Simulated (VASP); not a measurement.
# La2NiO4 (I4/mmm) in VASP: single point with r2SCAN+U

Aim: the single point of La2NiO4 with r2SCAN+U.

Program: VASP 6.6.1. These are calculated values, not measurements. Logs are shortened: lines on timing, memory, paths and dates and some standing lists are left out, and cuts for length are marked.

## 1. The cell of the first run

The structure is tetragonal, space group I4/mmm (No. 139). The conventional cell has a = 3.905 Å, b = 3.905 Å, c = 12.764 Å, α = 90.00°, β = 90.00°, γ = 90.00°. La (site symmetry 4mm) has 9 O at 2.35 to 2.80 Å within 3.1 Å. Within 2.6 Å of Ni (site symmetry 4/mmm) lie 6 O at 1.95 to 2.26 Å. Within 2.8 Å of O (site symmetry mmm) lie 2 Ni at 1.95 Å and 4 La at 2.63 Å and 4 O at 2.76 Å. Within 3.0 Å of O (site symmetry 4mm) lie 1 Ni at 2.26 Å and 5 La at 2.35 to 2.80 Å and 4 O at 2.99 Å.

## 2. Single point, r2SCAN+U

File POSCAR:

```
La2NiO4
1.0
   -1.9525674800      1.9525674800      6.3820543700
    1.9525674800     -1.9525674800      6.3820543700
    1.9525674800      1.9525674800     -6.3820543700
La Ni O
2 1 4
Direct
    0.3614000000      0.3614000000      0.0000000000
    0.6386000000      0.6386000000      0.0000000000
    0.0000000000      0.0000000000      0.0000000000
    0.5000000000      0.0000000000      0.5000000000
    0.0000000000      0.5000000000      0.5000000000
    0.1770000000      0.1770000000      0.0000000000
    0.8230000000      0.8230000000      0.0000000000
```

File INCAR.step1:

```
SYSTEM = La2NiO4
ALGO = Normal
EDIFF = 1E-4
ENCUT = 520
GGA = PE
ISMEAR = -1
LASPH = .TRUE.
LCHARG = .FALSE.
LDAU = .TRUE.
LDAUJ = 0 0 0
LDAUL = -1 2 -1
LDAUTYPE = 2
LDAUU = 0 4.7 0
LMAXMIX = 6
LREAL = .FALSE.
LWAVE = .TRUE.
NBANDS = 37
NELM = 150
PREC = Accurate
SIGMA = 0.1
```

File INCAR.step2:

```
SYSTEM = La2NiO4
ALGO = Normal
EDIFF = 1E-7
ENCUT = 520
ISIF = 2
ISMEAR = -1
ISTART = 1
LASPH = .TRUE.
LCHARG = .FALSE.
LDAU = .TRUE.
LDAUJ = 0 0 0
LDAUL = -1 2 -1
LDAUPRINT = 1
LDAUTYPE = 2
LDAUU = 0 4.7 0
LMAXMIX = 6
LMIXTAU = .TRUE.
LREAL = .FALSE.
LWAVE = .FALSE.
METAGGA = R2SCAN
NBANDS = 37
NELM = 150
PREC = Accurate
SIGMA = 0.1
```

File KPOINTS:

```
k-points
0
G
  6 6 6
  0 0 0
```

Potentials or basis: VASP PAW PBE potentials, release 64 (La, Ni, O).

The run is started by

```sh
$ cat potpaw_PBE.64/La/POTCAR potpaw_PBE.64/Ni/POTCAR potpaw_PBE.64/O/POTCAR > POTCAR
$ cp INCAR.step1 INCAR
$ mpirun -np 1 vasp_std > vasp.out
$ cp INCAR.step2 INCAR
$ mpirun -np 1 vasp_std > vasp.out
```

OUTCAR:

```text
SYSTEM = La2NiO4
   EDIFF = 1E-7
   ENCUT = 520
   ISIF = 2
   ISMEAR = -1
   ISTART = 1
   LASPH = .TRUE.
   LREAL = .FALSE.
   METAGGA = R2SCAN
   NELM = 150
   PREC = Accurate

 ion  position               nearest neighbor table
   1  0.361  0.361  0.000-   6 2.35   4 2.63   5 2.63   4 2.63   5 2.63   7 2.80   7 2.80   7 2.80
                             7 2.80   3 3.28   3 3.28   3 3.28   3 3.28   2 3.54
   2  0.639  0.639  0.000-   7 2.35   5 2.63   4 2.63   4 2.63   5 2.63   6 2.80   6 2.80   6 2.80
                             6 2.80   3 3.28   3 3.28   3 3.28   3 3.28   1 3.54
   3  0.000  0.000  0.000-   4 1.95   5 1.95   5 1.95   4 1.95   6 2.26   7 2.26   2 3.28   1 3.28
                             2 3.28   1 3.28   2 3.28   1 3.28   2 3.28   1 3.28
   4  0.500  0.000  0.500-   3 1.95   3 1.95   2 2.63   2 2.63   1 2.63   1 2.63
   5  0.000  0.500  0.500-   3 1.95   3 1.95   2 2.63   2 2.63   1 2.63   1 2.63
   6  0.177  0.177  0.000-   3 2.26   1 2.35   2 2.80   2 2.80   2 2.80   2 2.80
   7  0.823  0.823  0.000-   3 2.26   2 2.35   1 2.80   1 2.80   1 2.80   1 2.80

  LATTYP: Found a body centered tetragonal cell.
 ALAT       =     3.9051349600
 C/A-ratio  =     3.2685448444

  Lattice vectors:

 A1 = (  -1.9525674800,   1.9525674800,   6.3820543700)
 A2 = (   1.9525674800,  -1.9525674800,   6.3820543700)
 A3 = (   1.9525674800,   1.9525674800,  -6.3820543700)

Analysis of symmetry for initial positions (statically):
=====================================================================
 Subroutine PRICEL returns:
 Original cell was already a primitive cell.

 Routine SETGRP: Setting up the symmetry group for a
 body centered tetragonal supercell.

 Subroutine GETGRP returns: Found 16 space group operations
 (whereof 16 operations were pure point group operations)
 out of a pool of 16 trial point group operations.

The static configuration has the point symmetry D_4h.

Analysis of symmetry for dynamics (positions and initial velocities):
=====================================================================
 Subroutine PRICEL returns:
 Original cell was already a primitive cell.

 Routine SETGRP: Setting up the symmetry group for a
 body centered tetragonal supercell.

 Subroutine GETGRP returns: Found 16 space group operations
 (whereof 16 operations were pure point group operations)
 out of a pool of 16 trial point group operations.

The dynamic configuration has the point symmetry D_4h.

 Subroutine INISYM returns: Found 16 space group operations
 (whereof 16 operations are pure point group operations),
 and found     1 'primitive' translations

----------------------------------------------------------------------------------------

                                     Primitive cell

  volume of cell :      97.3268

  direct lattice vectors                    reciprocal lattice vectors
    -1.952567480  1.952567480  6.382054370     0.000000000  0.256073096  0.078344679
     1.952567480 -1.952567480  6.382054370     0.256073096  0.000000000  0.078344679
     1.952567480  1.952567480 -6.382054370     0.256073096  0.256073096  0.000000000

  length of vectors
     6.953823230  6.953823230  6.953823230     0.267789692  0.267789692  0.362142046

  position of ions in fractional coordinates (direct lattice)
     0.361400000  0.361400000  0.000000000
     0.638600000  0.638600000  0.000000000
     0.000000000  0.000000000  0.000000000
     0.500000000  0.000000000  0.500000000
     0.000000000  0.500000000  0.500000000
     0.177000000  0.177000000  0.000000000
     0.823000000  0.823000000  0.000000000

  ion indices of the primitive-cell ions
   primitive index   ion index
                 1           1
                 2           2
                 3           3
                 4           4
                 5           5
                 6           6
                 7           7

[... 70 lines left out ...]
   NELM   =    150;   NELMIN=  2; NELMDL=  0     # of ELM steps
   EDIFF  = 0.1E-06   stopping-criterion for ELM
   LREAL  =      F    real-space projection
   EDIFFG = 0.1E-05   stopping-criterion for IOM
   NSW    =      0    number of steps for IOM
   IBRION =     -1    ionic relax: 0-MD 1-quasi-New 2-CG
   NFREE  =      0    steps in history (QN), initial steepest desc. (CG)
   ISIF   =      2    stress and relaxation
   ISYM   =      2    0-nonsym 1-usesym 2-fastsym
   POTIM  = 0.5000    time-step for ionic-motion
   TEBEG  =    0.0;   TEEND  =   0.0 temperature during run
   PSTRESS=    0.0 pullay stress
   NELECT =      56.0000    total number of electrons
   NUPDOWN=      -1.0000    fix difference up-down
   EMIN   =  10.00;   EMAX   =-10.00  energy-range for DOS
   EFERMI =   0.00;   METHOD = LEGACY
   ISMEAR =    -1;   SIGMA  =   0.10  broadening in eV -4-tet -1-fermi 0-gaus
   EFERMI_NEDOS =   21; number of points for ismear=-14 and -15
   IALGO  =     38    algorithm
   IMIX   =      4    mixing-type and parameters
     AMIX     =   0.40;   BMIX     =  1.00
     AMIX_MAG =   1.60;   BMIX_MAG =  1.00
  volume/ion in A,a.u.               =      13.90        93.83
  Fermi-wavevector in a.u.,A,eV,Ry     =   1.361633  2.573113 25.225795  1.854044
  Thomas-Fermi vector in A             =   2.488192
   LORBIT       =      0    0 simple, 1 ext, 2 COOP (PROOUT), +10 PAW based schemes
 LDA+U is selected, type is set to LDAUTYPE =  2
   angular momentum for each species LDAUL =    -1    2   -1
   U (eV)           for each species LDAUU =   0.0  4.7  0.0
   J (eV)           for each species LDAUJ =   0.0  0.0  0.0
   METAGGA = R2SCAN    functional components
   LHFCALC =     F    Hartree Fock is set to
   AEXX    =    0.0000 exact exchange contribution
   IVDW    =     0    specifies the selected vdW correction
   LEPSILON=     F    determine dielectric tensor
   LRPA    =     F    only Hartree local field effects (RPA)
 non-spin polarized calculation
  energy-cutoff  :      520.00
  volume of cell :       97.33
 maximum number of plane-waves:      2639
 NGX is ok and might be reduce to    54
   NGX = 25   NGY = 25   NGZ = 25

atom =   3  type =  2  l = 2

 onsite density matrix

spin component  1

  0.9855  0.0000  0.0000  0.0000  0.0000
  0.0000  0.9706 -0.0000 -0.0000 -0.0000
  0.0000 -0.0000  0.9849  0.0000  0.0000
  0.0000 -0.0000  0.0000  0.9706 -0.0000
  0.0000 -0.0000  0.0000 -0.0000  0.3252

spin component  2

  0.9855  0.0000  0.0000  0.0000  0.0000
  0.0000  0.9706 -0.0000 -0.0000 -0.0000
  0.0000 -0.0000  0.9849  0.0000  0.0000
  0.0000 -0.0000  0.0000  0.9706 -0.0000
  0.0000 -0.0000  0.0000 -0.0000  0.3252

 occupancies and eigenvectors

  o =  0.3252  v =  0.0000 -0.0000  0.0000  0.0000 -1.0000  0.0000  0.0000  0.0000  0.0000  0.0000      0.0000  0.0000  0.0000  0.0000  0.0000  0.0000  0.0000  0.0000  0.0000  0.0000
  o =  0.3252  v =  0.0000  0.0000  0.0000  0.0000  0.0000  0.0000 -0.0000  0.0000  0.0000 -1.0000      0.0000  0.0000  0.0000  0.0000  0.0000  0.0000  0.0000  0.0000  0.0000  0.0000
  o =  0.9706  v =  0.0000  0.3348 -0.0000 -0.9423 -0.0000  0.0000  0.0000  0.0000  0.0000  0.0000      0.0000  0.0000  0.0000  0.0000  0.0000  0.0000  0.0000  0.0000  0.0000  0.0000
  o =  0.9706  v =  0.0000  0.0000  0.0000  0.0000  0.0000  0.0000  0.3348 -0.0000 -0.9423 -0.0000      0.0000  0.0000  0.0000  0.0000  0.0000  0.0000  0.0000  0.0000  0.0000  0.0000
  o =  0.9706  v =  0.0000  0.0000  0.0000  0.0000  0.0000  0.0000  0.9423  0.0000  0.3348  0.0000      0.0000  0.0000  0.0000  0.0000  0.0000  0.0000  0.0000  0.0000  0.0000  0.0000
  o =  0.9706  v =  0.0000  0.9423  0.0000  0.3348  0.0000  0.0000  0.0000  0.0000  0.0000  0.0000      0.0000  0.0000  0.0000  0.0000  0.0000  0.0000  0.0000  0.0000  0.0000  0.0000
  o =  0.9849  v =  0.0000  0.0000  1.0000 -0.0000 -0.0000  0.0000  0.0000  0.0000  0.0000  0.0000      0.0000  0.0000  0.0000  0.0000  0.0000  0.0000  0.0000  0.0000  0.0000  0.0000
  o =  0.9849  v =  0.0000  0.0000  0.0000  0.0000  0.0000  0.0000  0.0000  1.0000 -0.0000 -0.0000      0.0000  0.0000  0.0000  0.0000  0.0000  0.0000  0.0000  0.0000  0.0000  0.0000
  o =  0.9855  v =  1.0000  0.0000  0.0000  0.0000  0.0000  0.0000  0.0000  0.0000  0.0000  0.0000      0.0000  0.0000  0.0000  0.0000  0.0000  0.0000  0.0000  0.0000  0.0000  0.0000
  o =  0.9855  v =  0.0000  0.0000  0.0000  0.0000  0.0000  1.0000  0.0000  0.0000  0.0000  0.0000      0.0000  0.0000  0.0000  0.0000  0.0000  0.0000  0.0000  0.0000  0.0000  0.0000

 number of electron      56.0000001 magnetization

 Free energy of the ion-electron system (eV)
  ---------------------------------------------------
  ext. energy  EPLUGINS =         0.00000000
  ---------------------------------------------------
  free energy    TOTEN  =      -113.21159431 eV

  energy without entropy =     -113.19534247  energy(sigma->0) =     -113.20346839

 E-fermi :   8.2163     XC(G=0): -11.7551

 val. band max:        8.0214850739   @ k =   0.5000   0.5000  -0.0000
 cond. band min:       8.2422326624   @ k =   0.5000   0.5000   0.5000
 fundamental gap:      0.2207475885
 Fermi energy:         8.2163466312

 k-point     1 :       0.0000    0.0000    0.0000
  band No.  band energies     occupation
      1     -25.1251      2.00000
      2     -24.9400      2.00000
      3     -12.5288      2.00000
      4     -10.9012      2.00000
      5     -10.8739      2.00000
      6     -10.5576      2.00000
[... 949 lines left out ...]
     36      11.4943      0.00000
     37      11.5877      0.00000

 [... further k-points ...]

------------------------ aborting loop because EDIFF is reached ----------------------------------------

  FORCE on cell =-STRESS in cart. coord.  units (eV):
  Direction    XX          YY          ZZ          XY          YZ          ZX
  --------------------------------------------------------------------------------------
  -------------------------------------------------------------------------------------
  Total       -7.7014498     -7.7014498      0.3529644      0.0000000      0.0000000      0.0000000
  in kB     -126.7799209   -126.7799209      5.8104386      0.0000000      0.0000000      0.0000000
  external PRESSURE =     -82.5831344 kB  Pullay stress =       0.0000000 kB

 VOLUME and BASIS-vectors are now :
 -----------------------------------------------------------------------------
  energy-cutoff  :      520.00
  volume of cell :       97.33
      direct lattice vectors                 reciprocal lattice vectors
    -1.952567480  1.952567480  6.382054370     0.000000000  0.256073096  0.078344679
     1.952567480 -1.952567480  6.382054370     0.256073096  0.000000000  0.078344679
     1.952567480  1.952567480 -6.382054370     0.256073096  0.256073096  0.000000000

 POSITION                                       TOTAL-FORCE (eV/Angst)
 -----------------------------------------------------------------------------------
      0.00000      0.00000      4.61295         0.000000      0.000000      0.129053
      0.00000      0.00000      8.15116        -0.000000     -0.000000     -0.129053
      0.00000      0.00000      0.00000        -0.000000     -0.000000     -0.000000
      0.00000      1.95257      0.00000        -0.000000     -0.000000     -0.000000
      1.95257      0.00000      0.00000        -0.000000     -0.000000     -0.000000
      0.00000      0.00000      2.25925         0.000000      0.000000      1.127795
      0.00000      0.00000     10.50486        -0.000000     -0.000000     -1.127795
 -----------------------------------------------------------------------------------
    total drift:                                0.000000     -0.000000     -0.000000

  FREE ENERGIE OF THE ION-ELECTRON SYSTEM (eV)
  ---------------------------------------------------
  free  energy   TOTEN  =      -113.2115943129 eV

  energy  without entropy=     -113.1953424715  energy(sigma->0) =     -113.20346839
```

Wall time 24 min (1 thread of Intel Xeon Platinum 8488C (Sapphire Rapids), shared host); peak memory 0.5 GiB.

What came out:

- Free energy: -113.2116 eV
- Pressure: -8.3 GPa
- Largest force: 1.128 eV/Å
- Band gap on the k mesh: 0.22 eV (least direct gap 0.98 eV)

Forces on the atoms (eV/Å):
```
La   0.000  0.000  0.129
La   0.000  0.000 -0.129
Ni   0.000  0.000  0.000
O    0.000  0.000  0.000
O    0.000  0.000  0.000
O    0.000  0.000  1.128
O    0.000  0.000 -1.128
```

Eigenvalues of the final occupation matrices:
```tsv
site	spin	trace	eigenvalues
site 3 d	1	4.24	0.33 0.97 0.97 0.98 0.99
site 3 d	2	4.24	0.33 0.97 0.97 0.98 0.99
```

Caveat: the stress differs along the axes, from -13 to 1 GPa; semilocal functionals underestimate gaps, and a narrow one can read as zero; the PAW data sets were made with another functional, which shifts forces and pressure a little; spin-orbit coupling is left out, which moves the levels of the heavy elements; the run has no spin polarisation.
